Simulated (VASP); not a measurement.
# CsCaH3 (Pm-3m) in VASP: notebook, part 2 of 2

VASP 6.6.1.

**3. Single point, r2SCAN**

This run uses another cell than the first one, of 15.15 Å³/atom.

POSCAR reads:

```
CsCaH3
1.0
    4.2314043073      0.0000000000      0.0000000000
    0.0000000000      4.2314043073      0.0000000000
    0.0000000000      0.0000000000      4.2314043073
Cs Ca H
1 1 3
Direct
    0.0000000000      0.0000000000      0.0000000000
    0.5000000000      0.5000000000      0.5000000000
    0.5000000000      0.0000000000      0.5000000000
    0.0000000000      0.5000000000      0.5000000000
    0.5000000000      0.5000000000      0.0000000000
```

INCAR.step1 reads:

```
SYSTEM = CsCaH3
PREC = Accurate
ENCUT = 520
ISMEAR = 0
SIGMA = 0.1
LREAL = .False.
LASPH = .True.
NELM = 80
NBANDS = 19
GGA = PE
ALGO = Normal
EDIFF = 1E-4
LWAVE = .True.
LCHARG = .False.
```

INCAR.step2 reads:

```
SYSTEM = CsCaH3
PREC = Accurate
ENCUT = 520
EDIFF = 1E-6
ISMEAR = 0
SIGMA = 0.1
LREAL = .False.
LASPH = .True.
NELM = 80
ALGO = Normal
ISIF = 2
LWAVE = .False.
LCHARG = .False.
METAGGA = R2SCAN
LMIXTAU = .True.
NBANDS = 19
ISTART = 1
```

KPOINTS reads:

```
Automatic mesh
0
Gamma
  6 6 6
  0 0 0
```

Potentials or basis: VASP PAW PBE potentials, release 64 (Cs_sv, Ca_sv, H).

Launch:

```
$ cat potpaw_PBE.64/Cs_sv/POTCAR potpaw_PBE.64/Ca_sv/POTCAR potpaw_PBE.64/H/POTCAR > POTCAR
$ cp INCAR.step1 INCAR
$ mpirun -np 1 vasp_std > vasp.out
$ cp INCAR.step2 INCAR
$ mpirun -np 1 vasp_std > vasp.out
```

OUTCAR:

```text
SYSTEM = CsCaH3
   PREC = Accurate
   ENCUT = 520
   EDIFF = 1E-6
   ISMEAR = 0
   LREAL = .False.
   LASPH = .True.
   NELM = 80
   ISIF = 2
   METAGGA = R2SCAN
   ISTART = 1

 ion  position               nearest neighbor table
   1  0.000  0.000  0.000-
   2  0.500  0.500  0.500-
   3  0.500  0.000  0.500-
   4  0.000  0.500  0.500-
   5  0.500  0.500  0.000-

  LATTYP: Found a simple cubic cell.
 ALAT       =     4.2314043073

  Lattice vectors:

 A1 = (   4.2314043073,   0.0000000000,   0.0000000000)
 A2 = (   0.0000000000,   4.2314043073,   0.0000000000)
 A3 = (   0.0000000000,   0.0000000000,   4.2314043073)

Analysis of symmetry for initial positions (statically):
=====================================================================
 Subroutine PRICEL returns:
 Original cell was already a primitive cell.

 Routine SETGRP: Setting up the symmetry group for a
 simple cubic supercell.

 Subroutine GETGRP returns: Found 48 space group operations
 (whereof 48 operations were pure point group operations)
 out of a pool of 48 trial point group operations.

The static configuration has the point symmetry O_h .

Analysis of symmetry for dynamics (positions and initial velocities):
=====================================================================
 Subroutine PRICEL returns:
 Original cell was already a primitive cell.

 Routine SETGRP: Setting up the symmetry group for a
 simple cubic supercell.

 Subroutine GETGRP returns: Found 48 space group operations
 (whereof 48 operations were pure point group operations)
 out of a pool of 48 trial point group operations.

The dynamic configuration has the point symmetry O_h .

 Subroutine INISYM returns: Found 48 space group operations
 (whereof 48 operations are pure point group operations),
 and found     1 'primitive' translations

----------------------------------------------------------------------------------------

                                     Primitive cell

  volume of cell :      75.7624

  direct lattice vectors                    reciprocal lattice vectors
     4.231404307  0.000000000  0.000000000     0.236328161  0.000000000  0.000000000
     0.000000000  4.231404307  0.000000000     0.000000000  0.236328161  0.000000000
     0.000000000  0.000000000  4.231404307     0.000000000  0.000000000  0.236328161

  length of vectors
     4.231404307  4.231404307  4.231404307     0.236328161  0.236328161  0.236328161

  position of ions in fractional coordinates (direct lattice)
     0.000000000  0.000000000  0.000000000
     0.500000000  0.500000000  0.500000000
     0.500000000  0.000000000  0.500000000
     0.000000000  0.500000000  0.500000000
     0.500000000  0.500000000  0.000000000

  ion indices of the primitive-cell ions
   primitive index   ion index
                 1           1
                 2           2
                 3           3
                 4           4
                 5           5

----------------------------------------------------------------------------------------

 KPOINTS: Automatic mesh

Automatic generation of k-mesh.
 Grid dimensions read from file:
 generate k-points for:    6    6    6

 Generating k-lattice:

  Cartesian coordinates                     Fractional coordinates (reciprocal lattice)
     0.039388027  0.000000000  0.000000000     0.166666667  0.000000000  0.000000000
     0.000000000  0.039388027  0.000000000     0.000000000  0.166666667  0.000000000
     0.000000000  0.000000000  0.039388027     0.000000000  0.000000000  0.166666667

  Length of vectors
     0.039388027  0.039388027  0.039388027

  Shift w.r.t. Gamma in fractional coordinates (k-lattice)
     0.000000000  0.000000000  0.000000000

 Subroutine IBZKPT returns following result:
 ===========================================

 Found     20 irreducible k-points:

 Following reciprocal coordinates:
            Coordinates               Weight
  0.000000  0.000000  0.000000      1.000000
  0.166667  0.000000  0.000000      6.000000
  0.333333  0.000000  0.000000      6.000000
  0.500000  0.000000  0.000000      3.000000
  0.166667  0.166667  0.000000     12.000000
  0.333333  0.166667  0.000000     24.000000
[... 12 lines left out ...]
  0.500000  0.500000  0.333333      6.000000
  0.500000  0.500000  0.500000      1.000000
   k-points           NKPTS =     20   k-points in BZ     NKDIM =     20   number of bands    NBANDS=     19
   number of dos      NEDOS =    301   number of ions     NIONS =      5
   total plane-waves  NPLWV =  32768
   dimension x,y,z NGX =    32 NGY =   32 NGZ =   32
   dimension x,y,z NGXF=    64 NGYF=   64 NGZF=   64
   ions per type =               1   1   3
   NGX,Y,Z   is equivalent  to a cutoff of  12.57, 12.57, 12.57 a.u.
   NGXF,Y,Z  is equivalent  to a cutoff of  25.14, 25.14, 25.14 a.u.
 SYSTEM =  CsCaH3
   PREC   = accura    normal or accurate (medium, high low for compatibility)
   ISTART =      1    job   : 0-new  1-cont  2-samecut
   ICHARG =      0    charge: 1-file 2-atom 10-const
   ISPIN  =      1    spin polarized calculation?
   LNONCOLLINEAR =      F non collinear calculations
   LSORBIT =      F    spin-orbit coupling
   LASPH  =      T    aspherical Exc in radial PAW
   ENCUT  =  520.0 eV  38.22 Ry    6.18 a.u.   7.87  7.87  7.87*2*pi/ulx,y,z
   NELM   =     80;   NELMIN=  2; NELMDL=  0     # of ELM steps
   EDIFF  = 0.1E-05   stopping-criterion for ELM
   LREAL  =      F    real-space projection
   EDIFFG = 0.1E-04   stopping-criterion for IOM
   NSW    =      0    number of steps for IOM
   IBRION =     -1    ionic relax: 0-MD 1-quasi-New 2-CG
   NFREE  =      0    steps in history (QN), initial steepest desc. (CG)
   ISIF   =      2    stress and relaxation
   ISYM   =      2    0-nonsym 1-usesym 2-fastsym
   POTIM  = 0.5000    time-step for ionic-motion
   TEBEG  =    0.0;   TEEND  =   0.0 temperature during run
   PSTRESS=    0.0 pullay stress
   NELECT =      22.0000    total number of electrons
   NUPDOWN=      -1.0000    fix difference up-down
   EMIN   =  10.00;   EMAX   =-10.00  energy-range for DOS
   EFERMI =   0.00;   METHOD = LEGACY
   ISMEAR =     0;   SIGMA  =   0.10  broadening in eV -4-tet -1-fermi 0-gaus
   EFERMI_NEDOS =   21; number of points for ismear=-14 and -15
   IALGO  =     38    algorithm
   IMIX   =      4    mixing-type and parameters
     AMIX     =   0.40;   BMIX     =  1.00
     AMIX_MAG =   1.60;   BMIX_MAG =  1.00
  volume/ion in A,a.u.               =      15.15       102.25
  Fermi-wavevector in a.u.,A,eV,Ry     =   1.084088  2.048629 15.990203  1.175247
  Thomas-Fermi vector in A             =   2.220170
   LORBIT       =      0    0 simple, 1 ext, 2 COOP (PROOUT), +10 PAW based schemes
   METAGGA = R2SCAN    functional components
   LHFCALC =     F    Hartree Fock is set to
   AEXX    =    0.0000 exact exchange contribution
   IVDW    =     0    specifies the selected vdW correction
   LEPSILON=     F    determine dielectric tensor
   LRPA    =     F    only Hartree local field effects (RPA)
 non-spin polarized calculation
 Gauss-broadening in eV      SIGMA  =   0.10
  energy-cutoff  :      520.00
  volume of cell :       75.76
 maximum number of plane-waves:      2054
 NGX is ok and might be reduce to    32
   NGX = 15   NGY = 15   NGZ = 15

 number of electron      21.9999989 magnetization

 Free energy of the ion-electron system (eV)
  ---------------------------------------------------
  ext. energy  EPLUGINS =         0.00000000
  ---------------------------------------------------
  free energy    TOTEN  =       -44.35620984 eV

  energy without entropy =      -44.35620984  energy(sigma->0) =      -44.35620984

 E-fermi :   1.3612     XC(G=0):  -9.5337

 val. band max:        0.8788084718   @ k =   0.5000   0.5000   0.0000
 cond. band min:       4.0756595796   @ k =   0.5000   0.5000   0.0000
 fundamental gap:      3.1968511078
 Fermi energy:         1.3611687550

 k-point     1 :       0.0000    0.0000    0.0000
  band No.  band energies     occupation
      1     -39.0578      2.00000
      2     -20.0930      2.00000
      3     -19.2466      2.00000
      4     -19.2466      2.00000
      5     -19.2466      2.00000
      6      -6.3193      2.00000
[... 417 lines left out ...]
      6      -6.9133      2.00000
[... 11 lines left out ...]
     18      11.1076      0.00000
     19      11.1076      0.00000

------------------------ aborting loop because EDIFF is reached ----------------------------------------

  FORCE on cell =-STRESS in cart. coord.  units (eV):
  Direction    XX          YY          ZZ          XY          YZ          ZX
  --------------------------------------------------------------------------------------
  -------------------------------------------------------------------------------------
  Total        4.8565172      4.8565172      4.8565172     -0.0000000      0.0000000     -0.0000000
  in kB      102.7027186    102.7027186    102.7027186     -0.0000000      0.0000000     -0.0000000
  external PRESSURE =     102.7027186 kB  Pullay stress =       0.0000000 kB

 VOLUME and BASIS-vectors are now :
 -----------------------------------------------------------------------------
  energy-cutoff  :      520.00
  volume of cell :       75.76
      direct lattice vectors                 reciprocal lattice vectors
     4.231404307  0.000000000  0.000000000     0.236328161  0.000000000  0.000000000
     0.000000000  4.231404307  0.000000000     0.000000000  0.236328161  0.000000000
     0.000000000  0.000000000  4.231404307     0.000000000  0.000000000  0.236328161

 POSITION                                       TOTAL-FORCE (eV/Angst)
 -----------------------------------------------------------------------------------
      0.00000      0.00000      0.00000         0.000000      0.000000      0.000000
      2.11570      2.11570      2.11570         0.000000      0.000000      0.000000
      2.11570      0.00000      2.11570         0.000000      0.000000      0.000000
      0.00000      2.11570      2.11570         0.000000      0.000000      0.000000
      2.11570      2.11570      0.00000         0.000000      0.000000      0.000000
 -----------------------------------------------------------------------------------
    total drift:                                0.000000     -0.000000     -0.000000

  FREE ENERGIE OF THE ION-ELECTRON SYSTEM (eV)
  ---------------------------------------------------
  free  energy   TOTEN  =       -44.3562098408 eV

  energy  without entropy=      -44.3562098408  energy(sigma->0) =      -44.35620984
```

Run time: 81 s. Hardware: 1 thread of Intel Xeon 8259CL, shared host; peak memory 0.2 GiB.

Results:

```yaml
Free_energy: -44.3562 eV
Pressure: 10.3 GPa
Band_gap_on_the_k_mesh: 3.20 eV
```

Caveat: the cell stands under pressure; the PAW data sets were made with another functional, which shifts forces and pressure a little; spin-orbit coupling is left out, which moves the levels of the heavy elements.

**4. Single point, r2SCAN**

This run uses another cell than the first one, of 19.52 Å³/atom.

Changes to POSCAR since step 3:

```diff
@@ -2,5 +2,5 @@
 1.0
-    4.2314043073      0.0000000000      0.0000000000
-    0.0000000000      4.2314043073      0.0000000000
-    0.0000000000      0.0000000000      4.2314043073
+    4.6042105912      0.0000000000      0.0000000000
+    0.0000000000      4.6042105912      0.0000000000
+    0.0000000000      0.0000000000      4.6042105912
 Cs Ca H
```

INCAR.step1 reads:

```
SYSTEM = CsCaH3
  PREC = Accurate
  ENCUT = 520
  ISMEAR = 0
  SIGMA = 0.1
  LREAL = .False.
  LASPH = .True.
  NELM = 60
  NBANDS = 19
  GGA = PE
  ALGO = Normal
  EDIFF = 1E-4
  LWAVE = .True.
  LCHARG = .False.
```

INCAR.step2 reads:

```
SYSTEM = CsCaH3
  PREC = Accurate
  ENCUT = 520
  EDIFF = 1E-6
  ISMEAR = 0
  SIGMA = 0.1
  LREAL = .False.
  LASPH = .True.
  NELM = 60
  ALGO = Normal
  ISIF = 2
  LWAVE = .False.
  LCHARG = .True.
  METAGGA = R2SCAN
  LMIXTAU = .True.
  LELF = .True.
  LVHAR = .True.
  NBANDS = 19
  ISTART = 1
```

KPOINTS reads:

```
regular mesh
0
Gamma
  6 6 6
  0 0 0
```

Launch:

```
$ cat potpaw_PBE.64/Cs_sv/POTCAR potpaw_PBE.64/Ca_sv/POTCAR potpaw_PBE.64/H/POTCAR > POTCAR
$ cp INCAR.step1 INCAR
$ mpirun -np 1 vasp_std > vasp.out
$ cp INCAR.step2 INCAR
$ mpirun -np 1 vasp_std > vasp.out
```

It took 3.2 min on 1 thread of Intel Xeon 8259CL, shared host; peak memory 0.24 GiB.

Results (log left out):

```yaml
Free_energy: -44.9464 eV
Pressure: 0.1 GPa
Band_gap_on_the_k_mesh: 3.63 eV
```

Levels at points of the mesh, in eV from the valence-band top:
| k point | band 8 | band 9 | band 10 | band 11 | band 12 | band 13 | band 14 | band 15 |
| --- | --- | --- | --- | --- | --- | --- | --- | --- |
| (0.00, 0.00, 0.00) | -7.04 | -2.66 | -0.65 | -0.65 | 6.31 | 6.31 | 6.31 | 7.08 |
| (0.50, 0.00, 0.00) | -7.01 | -1.17 | -0.79 | -0.40 | 5.43 | 6.07 | 6.07 | 6.20 |
| (0.50, 0.50, 0.00) | -6.96 | -1.43 | 0.00 | 0.00 | 3.63 | 5.06 | 5.06 | 5.93 |
| (0.50, 0.50, 0.50) | -7.33 | -0.59 | -0.59 | -0.59 | 5.31 | 5.31 | 5.31 | 5.91 |

Caveat: the PAW data sets were made with another functional, which shifts forces and pressure a little; spin-orbit coupling is left out, which moves the levels of the heavy elements. A k mesh can miss the band edges.

**5. The runs side by side**

```tsv
cell	gap on the mesh (eV)	pressure (GPa)
a = 4.039 Å, 5 atoms	2.80	20.5
a = 4.231 Å, 5 atoms	3.20	10.3
a = 4.604 Å, 5 atoms	3.63	0.1
```

Alike in all rows: task single point; level r2SCAN; potentials or basis VASP PAW PBE potentials, release 64 (Cs_sv, Ca_sv, H); no spin polarisation; k mesh 6 × 6 × 6; cutoff (eV) 520; smearing gaussian 0.1 eV.

Caveats: the PAW data sets were made with another functional, which shifts forces and pressure a little; spin-orbit coupling is left out, which moves the levels of the heavy elements; the cell stands under pressure (at least some runs).

Absolute energies hang on the potentials; compare differences alone.
